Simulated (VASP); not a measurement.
# NaCl: relaxation of the cell

NaCl, Fm-3m (no. 225), 2 atoms in the cell. PBEsol; PAW potentials Cl, Na_pv (PBE set).

## Input

INCAR.step1:
```
  ALGO = Normal
  EDIFF = 1E-8
  EDIFFG = -0.005
  ENCUT = 470
  GGA = PS
  IBRION = 2
  ISIF = 3
  ISMEAR = 0
  KPAR = 2
  LASPH = T
  LCHARG = F
  LREAL = F
  LWAVE = F
  NELM = 120
  NSW = 60
  PREC = Accurate
  SIGMA = 0.02
```

INCAR.step2, as INCAR.step1 but for:
```
- EDIFFG = -0.005
- IBRION = 2
+ EDIFFG = -0.001
+ IBRION = 1
```

KPOINTS:
```
k-points
0
Gamma
  10 10 10
```

POSCAR.step1:
```
NaCl
1.0
    0.0000000000      2.7940632177      2.7940632177
    2.7940632177      0.0000000000      2.7940632177
    2.7940632177      2.7940632177      0.0000000000
Cl Na
1 1
Direct
    0.5000000000      0.5000000000      0.5000000000
    0.0000000000      0.0000000000      0.0000000000
```

Commands (each step's output is kept before the next begins):
```
cat potpaw_PBE.64/Cl/POTCAR potpaw_PBE.64/Na_pv/POTCAR > POTCAR
cp INCAR.step1 INCAR
cp POSCAR.step1 POSCAR
mpirun -np 2 vasp_std > vasp.out
cp CONTCAR POSCAR
cp INCAR.step2 INCAR
mpirun -np 2 vasp_std > vasp.out
```

## Result

- Volume (A^3): 43.871
- Pressure left (GPa): -0.01
- Ionic steps: 4
- SCF steps in all: 46

Ionic steps (each pass sets up its plane waves anew for its first cell):

| Pass | Step | Energy (eV) | Volume (A^3/atom) | Pressure (GPa) | SCF steps |
|---|---|---|---|---|---|
| 1 | 1 | -6.99789 | 21.8127 | 0.14 | 14 |
| 1 | 2 | -6.99797 | 21.8745 | 0.07 | 9 |
| 1 | 3 | -6.99799 | 21.9356 | -0.01 | 9 |
| 2 | 4 | -6.99816 | 21.9356 | -0.01 | 14 |

The volume after each pass is 21.9356, 21.9356 A^3/atom.

VASP 6.6.1 took 16 s on 2 cores (Intel Xeon 6975P-C (Granite Rapids)), a shared host.
